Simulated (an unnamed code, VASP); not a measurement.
# As2S3 (Orpiment): VASP beside the unnamed code, part 2 of 2

One calculation is typed for both programs; each brings its own data sets. How far apart do they land? Of the first pair: The cell is taken from a series of runs on this material, whose earlier steps may have relaxed, scaled, displaced or heated it; both programs get it as it stands.

VASP 6.6.1 and the unnamed code.

So far: Set-up; VASP: relaxation of cell and atoms, LDA; the unnamed code: relaxation of cell and atoms, LDA.

## (4) Differences

Known differences besides the potentials themselves: the data sets hold 192 valence electrons in the unnamed code (on its default PAW (the set named soft_2) files) and 112 in VASP; the cutoff is 260 eV in the unnamed code and 500 eV in VASP; VASP's log shows a relativistic correction to its local exchange, the unnamed code's none; the unnamed code's log warns that its cutoff lies below the recommended one. Total energies have different zeros and are not compared.

Both answers:

| quantity | unnamed code | VASP | difference |
| --- | --- | --- | --- |
| volume (Å³) | 413.95 | 413.09 | +0.21 % |
| edge a after relaxation, in the typed setting (Å) | 3.930 | 3.922 | +0.21 % |
| edge b after relaxation, in the typed setting (Å) | 9.183 | 9.186 | -0.04 % |
| edge c after relaxation, in the typed setting (Å) | 12.093 | 12.088 | +0.04 % |

## (5) the unnamed code: relaxation, LDA

This run makes the geometry at which the two programs are then compared.

The structure compared here is the end of the unnamed-code relaxation.

File input.yaml:

```yaml
crystal:
  lattice:
    - [3.9495488356, 0.0, -0.0045681882]
    - [0.0, 9.2283606366, 0.0]
    - [-3.8354857655, 0.0, 11.5319923348]
  atoms:
    - { symbol: As, position: [0.3796197376, 0.1878184864, 0.2607841152] }
    - { symbol: As, position: [0.6203802624, 0.6878184864, 0.2392158848] }
    - { symbol: As, position: [0.6203802624, 0.8121815136, 0.7392158848] }
    - { symbol: As, position: [0.3796197376, 0.3121815136, 0.7607841152] }
    - { symbol: As, position: [0.1066137479, 0.3256867392, 0.4862443306] }
    - { symbol: As, position: [0.8933862521, 0.8256867392, 0.0137556694] }
    - { symbol: As, position: [0.8933862521, 0.6743132608, 0.5137556694] }
    - { symbol: As, position: [0.1066137479, 0.1743132608, 0.9862443306] }
    - { symbol: S, position: [0.8961252066, 0.1135491133, 0.3982917544] }
    - { symbol: S, position: [0.1038747934, 0.6135491133, 0.1017082456] }
    - { symbol: S, position: [0.1038747934, 0.8864508867, 0.6017082456] }
    - { symbol: S, position: [0.8961252066, 0.3864508867, 0.8982917544] }
    - { symbol: S, position: [0.3403968352, 0.4075203336, 0.3441220558] }
    - { symbol: S, position: [0.6596031648, 0.9075203336, 0.1558779442] }
    - { symbol: S, position: [0.6596031648, 0.5924796664, 0.6558779442] }
    - { symbol: S, position: [0.3403968352, 0.0924796664, 0.8441220558] }
    - { symbol: S, position: [0.5764399088, 0.296568134, 0.1190243179] }
    - { symbol: S, position: [0.4235600912, 0.796568134, 0.3809756821] }
    - { symbol: S, position: [0.4235600912, 0.703431866, 0.8809756821] }
    - { symbol: S, position: [0.5764399088, 0.203431866, 0.6190243179] }
kpoints:
  mp_grid: { grid: [4, 2, 2] }
hamiltonian:
  xc: lda
scf:
  occupations: { method: fixed }
output:
  forces: true
  stress: true
  eigenvalues: true
basis:
  ecutwfc: 260.0
relax:
  adjacent_minimum: "off"
  f_tol: 0.001
  max_steps: 60
  cell: { stress_tol: 0.01, fix: [volume] }
```

Started as:

```
$ dft run input.yaml --threads 16 --pin off --max-ram 61440MiB --backend cuda --events-out ev --progress --plain --runs-dir out --max-vram 78GiB
```

Numbers of over 12 decimals in the logs are rounded to 6 here.

The log of the run:

```text
[...]
GPU FFT provider: cuFFT
GPU libraries: cuBLAS 13.8.1, cuFFT 12.4.0, cuSOLVER 12.3.2
[...]
Basis set: ecut = 260 eV, 3993 PW (Γ)
[...]
k-points: 12 of 16
[...]
- { symbol: S, position: [0.658134, 0.906262, 0.155859] }
    - { symbol: S, position: [0.658134, 0.593738, 0.655859] }
    - { symbol: S, position: [0.341866, 0.093738, 0.844141] }
    - { symbol: S, position: [0.576274, 0.295970, 0.118932] }
    - { symbol: S, position: [0.423726, 0.795970, 0.381068] }
    - { symbol: S, position: [0.423726, 0.704030, 0.881068] }
    - { symbol: S, position: [0.576274, 0.204030, 0.618932] }
```

Elapsed: 8.5 s, on 1 × NVIDIA GB200 (shared by up to 2 runs) with 16 threads of Arm Neoverse V2, shared host; peak memory 1.1 GiB.

## (6) VASP: single point, LDA

The same cell, functional (in two slightly different forms) and mesh now go to VASP, with its own data sets.

File INCAR:

```
SYSTEM = As2S3
PREC = Accurate
ENCUT = 500
EDIFF = 1E-06
NELM = 120
ISMEAR = 0
SIGMA = 0.01
LREAL = .FALSE.
ALGO = Normal
GGA = PW92
NBANDS = 76
LORBIT = 11
LWAVE = .FALSE.
LCHARG = .FALSE.
ISIF = 2
LASPH = .TRUE.
GGA_COMPAT = .FALSE.
EFERMI = MIDGAP
KPAR = 4
```

File POSCAR:

```
As2S3
1.0
    3.9589840848      0.0000000000     -0.0045396408
    0.0000000000      9.2472508772      0.0000000000
   -3.8446241516      0.0000000000     11.4809992192
As S
8 12
Direct
    0.3836690508      0.1884274346      0.2609734790
    0.6163309492      0.6884274346      0.2390265210
    0.6163309492      0.8115725654      0.7390265210
    0.3836690508      0.3115725654      0.7609734790
    0.1099675425      0.3252242332      0.4859783201
    0.8900324575      0.8252242332      0.0140216799
    0.8900324575      0.6747757668      0.5140216799
    0.1099675425      0.1747757668      0.9859783201
    0.8975154226      0.1147011210      0.3982865378
    0.1024845774      0.6147011210      0.1017134622
    0.1024845774      0.8852988790      0.6017134622
    0.8975154226      0.3852988790      0.8982865378
    0.3418656782      0.4062622589      0.3441414607
    0.6581343218      0.9062622589      0.1558585393
    0.6581343218      0.5937377411      0.6558585393
    0.3418656782      0.0937377411      0.8441414607
    0.5762739869      0.2959702814      0.1189324256
    0.4237260131      0.7959702814      0.3810675744
    0.4237260131      0.7040297186      0.8810675744
    0.5762739869      0.2040297186      0.6189324256
```

File KPOINTS:

```
Automatic mesh
0
Gamma
4 2 2
0 0 0
```

Potentials, in the order of the species: As and S (LDA family, release 64).

Started as:

```
$ mpirun -np 4 vasp_std
```

The log of the run:

```text
[banner, memory and clock lines left out]
running    4 mpi-ranks, on    1 nodes
[...]
[... a notice as in an earlier step ...]

 [... a notice as in an earlier step ...]

 LDA part: xc-table for (Slater(with rela. corr.)+PW92), standard interpolation
 POSCAR, INCAR and KPOINTS ok, starting setup
[...]
entering main loop
       N       E                     dE             d eps       ncg     rms          rms(c)
DAV:   1     0.559383614699E+03    0.55938E+03   -0.46030E+04  1824   0.123E+03
DAV:   2    -0.486108679643E+02   -0.60799E+03   -0.57797E+03  2276   0.214E+02
DAV:   3    -0.102546592809E+03   -0.53936E+02   -0.52825E+02  2152   0.656E+01
DAV:   4    -0.104127163421E+03   -0.15806E+01   -0.15635E+01  2412   0.117E+01
[...]
DAV:  13    -0.101709033991E+03    0.24164E-06   -0.10020E-05  2256   0.100E-02    0.195E-02
DAV:  14    -0.101709032835E+03    0.11567E-05   -0.37463E-06  1960   0.620E-03    0.690E-03
DAV:  15    -0.101709032896E+03   -0.61226E-07   -0.67481E-07  1304   0.230E-03
   1 F= -.10170903E+03 E0= -.10170903E+03  d E =0.000000E+00
```

Hardware: 4 MPI ranks of Intel Xeon 6975P-C (Granite Rapids), shared host.

OUTCAR, selected parts (step 6):

```text
  Total       -0.5957940     -0.4855733     -0.8178160      0.0000000      0.0000000     -0.0236102
  in kB       -2.2719429     -1.8516381     -3.1185802      0.0000000      0.0000000     -0.0900329
  external PRESSURE =      -2.4140537 kB  Pullay stress =       0.0000000 kB

 POSITION                                       TOTAL-FORCE (eV/Angst)
 -----------------------------------------------------------------------------------
      0.51559      1.74244      2.99449        -0.015373     -0.014861     -0.041857
      1.52108      6.36606      2.74147         0.015373     -0.014861      0.041857
     -0.40123      7.50482      8.48196         0.015373      0.014861      0.041857
     -1.40672      2.88119      8.73499        -0.015373      0.014861     -0.041857
     -1.43304      3.00743      5.57902        -0.016715      0.017469      0.041595
      3.46972      7.63106      0.15694         0.016715      0.017469     -0.041595
      1.54740      6.23982      5.89744         0.016715     -0.017469     -0.041595
     -3.35536      1.61620     11.31952        -0.016715     -0.017469      0.041595
      2.02199      1.06067      4.56865         0.007037     -0.026421      0.011991
      0.01468      5.68430      1.16731        -0.007037     -0.026421     -0.011991
     -1.90763      8.18658      6.90781        -0.007037      0.026421     -0.011991
      0.09968      3.56296     10.30915         0.007037      0.026421      0.011991
      0.03035      3.75681      3.94954         0.006443      0.022620     -0.005952
      2.00633      8.38043      1.78642        -0.006443      0.022620      0.005952
[...]
-----------------------------------------------------------------------------------
    total drift:                                0.000000      0.000000     -0.000000

  FREE ENERGIE OF THE ION-ELECTRON SYSTEM (eV)
  ---------------------------------------------------
  free  energy   TOTEN  =      -101.7090328960 eV

  energy  without entropy=     -101.7090328960  energy(sigma->0) =     -101.70903290

[... 1 part as in an earlier step ...]

[... 2 further parts left out ...]
[key lines of the parts left out:]
E-fermi :   4.8500
```

The run ends at a pressure of -0.24 GPa, with forces up to 0.048 eV/Å.

## (7) Comparison

What differs besides the data sets and the points named for the pairs above, as far as they apply: fixed occupations in the unnamed code, narrow Gaussian smearing in VASP; the data sets hold 192 valence electrons in the unnamed code (on its default PAW (the set named soft_2) files) and 112 in VASP. Total energies have different zeros and are not compared.

Compared:

| quantity | unnamed code | VASP | difference |
| --- | --- | --- | --- |
| pressure (GPa) | -0.35 | -0.24 | -0.11 |
| gap on the k mesh (eV) | 1.406 | 1.416 | -0.010 |

A gap on the mesh is an upper bound, since the band edges may lie between its points.

## (8) What came out

```json
{
  "difference in edge a after relaxation, in the typed setting (relaxation of cell and atoms, LDA)": "0.21 %",
  "difference in gap on the k mesh (single point, LDA)": "-0.010 eV"
}
```

**Reading.** The difference in edge a after relaxation, in the typed setting is 0.21 % (relaxation of cell and atoms, LDA), within the 1.2 % picked in this series as the mark of a large difference, as far as the stopping tolerances let one tell. The data sets hold unlike numbers of valence electrons (192 in the unnamed code and 112 in VASP), so part of the differences may come from the potentials. How closely two codes agree says nothing of how well the functional describes the real material.

[Lines on the potential files, build, host, timing and source positions are cut from VASP's logs without a mark.]

[Logs are printed without paths, hosts, clocks, repeated set-up lines and the standing remarks that a program may print on its own settings, such as how far it seeks lower states.]

[Hosts, paths, dates, database ids (printed as entryN), source tags and the programs' standing remarks are cut or masked in the printed files.]

[VASP runs that did not converge can be left out without a line of their own.]
